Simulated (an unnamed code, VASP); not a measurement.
# SbP47 (Sb_P): VASP beside the unnamed code, part 2 of 2

Wanted: the spread between two codes on one cell, functional and k mesh. The structure shown is the end of the unnamed-code relaxation below.

VASP 6.6.1 and the unnamed code.

So far: The structure; the unnamed code: relaxation, PBEsol.

## (3) VASP: single point, PBEsol

Level of this step: PBEsol; plane waves and PAW (P, Sb) (VASP).

The same cell, functional and mesh now go to VASP, with its own data sets.

Lines of VASP's logs that name or quote its potential files are left out.

File INCAR:

```
SYSTEM = SbP47
PREC = Accurate
ENCUT = 400
EDIFF = 1E-06
NELM = 120
ISMEAR = 0
SIGMA = 0.01
LREAL = Auto
ALGO = Normal
GGA = PS
NBANDS = 160
LORBIT = 11
LWAVE = .FALSE.
LCHARG = .FALSE.
ISIF = 2
LASPH = .TRUE.
GGA_COMPAT = .FALSE.
EFERMI = MIDGAP
KPAR = 4
```

File POSCAR:

```
SbP47
1.0
   13.1404119000      0.0000000000      0.0000000000
    0.0000000000     13.2796871600      0.0000000000
    0.0000000000      0.0000000000     16.0000000000
P Sb
47 1
Direct
    0.9999795863      0.0004880202      0.5699606488
    0.9999733295      0.0533019056      0.4371434004
    0.1265331897      0.2216299407      0.5672160902
    0.1249869493      0.1647703105      0.4356095788
    0.9999804705      0.3317286849      0.5678233866
    0.9999436743      0.3865635887      0.4360583444
    0.1243231615      0.5554428054      0.5674969966
    0.1214612643      0.4995104114      0.4355335745
    0.9999823756      0.6678122314      0.5677754931
    0.9999905604      0.7228800003      0.4356328040
    0.1243809252      0.8875856620      0.5696817148
    0.1241267859      0.8353679897      0.4369718124
    0.2501989029      0.9984327148      0.5681404722
    0.2487648283      0.0515355980      0.4354774218
    0.3736924042      0.2211430167      0.5697979571
    0.3734503255      0.1634685470      0.4391569138
    0.2503057612      0.3348255060      0.5648159954
    0.2461886612      0.3901715253      0.4317156860
    0.3745400160      0.5525313883      0.5591652732
    0.3631364286      0.5086282561      0.4250873511
    0.2506023793      0.6660568005      0.5660554176
    0.2484578738      0.7233454214      0.4345668334
    0.3750499566      0.8862589681      0.5679263972
    0.3744875166      0.8339952099      0.4350946604
    0.4999735673      0.9981825228      0.5683179455
    0.4999851919      0.0535522123      0.4365469181
    0.6262573435      0.2211348857      0.5697482304
    0.6264702981      0.1635364135      0.4391099752
    0.4999763881      0.3303005586      0.5599873728
    0.6254117612      0.5525027893      0.5591921097
    0.6369022217      0.5086468786      0.4251325208
    0.4999852430      0.6635883309      0.5625717121
    0.4999704979      0.7224138303      0.4322201451
    0.6249436188      0.8863106535      0.5679193267
    0.6255031874      0.8339448173      0.4351038729
    0.7497561627      0.9985033462      0.5680778222
    0.7511744766      0.0516123196      0.4354205143
    0.8734427587      0.2216229954      0.5671990370
    0.8749995053      0.1648099728      0.4355815894
    0.7496595049      0.3347953052      0.5648262765
    0.7537926955      0.3902534403      0.4317785042
    0.8756628441      0.5554220271      0.5675688294
    0.8784686566      0.4995179260      0.4356029131
    0.7493586220      0.6660166758      0.5661208614
    0.7515009334      0.7232624237      0.4346137375
    0.8755374847      0.8876263611      0.5696726848
    0.8758121784      0.8353293878      0.4369768244
    0.5000628695      0.3770960101      0.4037113984
```

File KPOINTS:

```
Automatic mesh
0
Gamma
2 2 1
0 0 0
```

Potentials, in the order of the species: P and Sb (PBE family, release 64).

The run is started by

```
> mpirun -np 8 vasp_std
```

Numbers of over 12 decimals in the logs are rounded to 6 here.

What it wrote:

```text
[banner, memory and clock lines left out]
running    8 mpi-ranks, on    1 nodes
[...]
|                                                                             |
|           W    W    AA    RRRRR   N    N  II  N    N   GGGG   !!!           |
|           W    W   A  A   R    R  NN   N  II  NN   N  G    G  !!!           |
|           W    W  A    A  R    R  N N  N  II  N N  N  G       !!!           |
|           W WW W  AAAAAA  RRRRR   N  N N  II  N  N N  G  GGG   !            |
|           WW  WW  A    A  R   R   N   NN  II  N   NN  G    G                |
|           W    W  A    A  R    R  N    N  II  N    N   GGGG   !!!           |
|                                                                             |
|     For optimal performance we recommend to set                             |
|       NCORE = 2 up to number-of-cores-per-socket                            |
|     NCORE specifies how many cores store one orbital (NPAR=cpu/NCORE).      |
|     This setting can greatly improve the performance of VASP for DFT.       |
[...]
|                                                                             |
|     You enforced a specific xc type in the INCAR file but a different       |
|     [... a line on the potential file left out ...]
|     I HOPE YOU KNOW WHAT YOU ARE DOING!                                     |
|                                                                             |

 LDA part: xc-table for (Slater+PW92), standard interpolation
 POSCAR, INCAR and KPOINTS ok, starting setup
[...]
entering main loop
       N       E                     dE             d eps       ncg     rms          rms(c)
DAV:   1     0.150028952653E+04    0.15003E+04   -0.70229E+04  1296   0.909E+02
DAV:   2    -0.550293145365E+02   -0.15553E+04   -0.14961E+04  1848   0.200E+02
DAV:   3    -0.267759997923E+03   -0.21273E+03   -0.21053E+03  1504   0.765E+01
DAV:   4    -0.275283312048E+03   -0.75233E+01   -0.74718E+01  1720   0.169E+01
[...]
DAV:  23    -0.272399344389E+03   -0.12733E-04   -0.50887E-07  1072   0.802E-04    0.400E-04
DAV:  24    -0.272399347383E+03   -0.29942E-05   -0.78060E-08   960   0.384E-04    0.326E-04
DAV:  25    -0.272399348265E+03   -0.88143E-06   -0.29176E-08   832   0.245E-04
   1 F= -.27239935E+03 E0= -.27239935E+03  d E =0.000000E+00
```

From OUTCAR (step 3):

```text
  Total        7.4561194      2.0285478     -0.7727122     -0.0003723      0.0307561      0.0048715
  in kB        4.2786487      1.1640698     -0.4434162     -0.0002137      0.0176492      0.0027955
  external PRESSURE =       1.6664341 kB  Pullay stress =       0.0000000 kB

 POSITION                                       TOTAL-FORCE (eV/Angst)
 -----------------------------------------------------------------------------------
     13.14014      0.00648      9.11937        -0.000918     -0.013084     -0.019693
     13.14006      0.70783      6.99429         0.000821      0.010017      0.015331
      1.66270      2.94318      9.07546        -0.001782      0.012966     -0.015323
      1.64238      2.18810      6.96975        -0.001536     -0.011438      0.013965
     13.14016      4.40525      9.08517         0.000577     -0.007583     -0.015208
     13.13967      5.13344      6.97693         0.004405      0.012332      0.013177
      1.63366      7.37611      9.07995        -0.000229      0.009673     -0.015779
      1.59605      6.63334      6.96854         0.002573     -0.015548      0.018424
     13.14018      8.86834      9.08441         0.001086     -0.013728     -0.016281
     13.14029      9.59962      6.97012        -0.001948      0.014226      0.015523
      1.63442     11.78686      9.11491         0.000596      0.009992     -0.011336
      1.63108     11.09343      6.99155         0.001367     -0.008828      0.014490
      3.28772     13.25887      9.09025        -0.002344     -0.011721     -0.019857
      3.26887      0.68438      6.96764         0.006081      0.011584      0.019650
[...]
-----------------------------------------------------------------------------------
    total drift:                               -0.001179     -0.007449      0.005541

  FREE ENERGIE OF THE ION-ELECTRON SYSTEM (eV)
  ---------------------------------------------------
  free  energy   TOTEN  =      -272.3993482649 eV

  energy  without entropy=     -272.3993482649  energy(sigma->0) =     -272.39934826

[... 3 further parts left out ...]
[key lines of the parts left out:]
E-fermi :  -0.9374
```

## (4) Differences

Known differences besides the potentials themselves: fixed occupations in the unnamed code, narrow Gaussian smearing in VASP; the data sets hold 250 valence electrons in the unnamed code (on its default PAW (the set named soft_2) files) and 240 in VASP; the cutoff is 420 eV in the unnamed code and 400 eV in VASP (PREC = Accurate, projectors in real space); the unnamed code makes its cores anew for this functional, VASP keeps those of its PBE data sets. Total energies have different zeros and are not compared.

Both answers:

```
              quantity  unnamed  VASP  difference
gap on the k mesh (eV)   0.653  0.668      -0.015
```

The largest component of a force difference here is 49 meV/Å. A gap on the mesh is an upper bound, since the band edges may lie between its points.

## (5) What came out

- r.m.s. force difference (single point, PBEsol): 14 meV/Å

The r.m.s. force difference is 14 meV/Å (single point, PBEsol), beyond the 12 meV/Å picked in this series as the mark of a large difference. The data sets hold unlike numbers of valence electrons (250 in the unnamed code and 240 in VASP), so part of the differences may come from the potentials. What causes the difference of the single point, PBEsol pair stays open here. How closely two codes agree says nothing of how well the functional describes the real material.

[Lines on the potential files, build, host, timing and source positions are cut from VASP's logs without a mark.]

[Logs are printed without paths, hosts, clocks, repeated set-up lines and the standing remarks that a program may print on its own settings, such as how far it seeks lower states.]

[Hosts, paths, dates, database ids (printed as entryN), source tags and the programs' standing remarks are cut or masked in the printed files.]

[VASP runs that did not converge can be left out without a line of their own.]
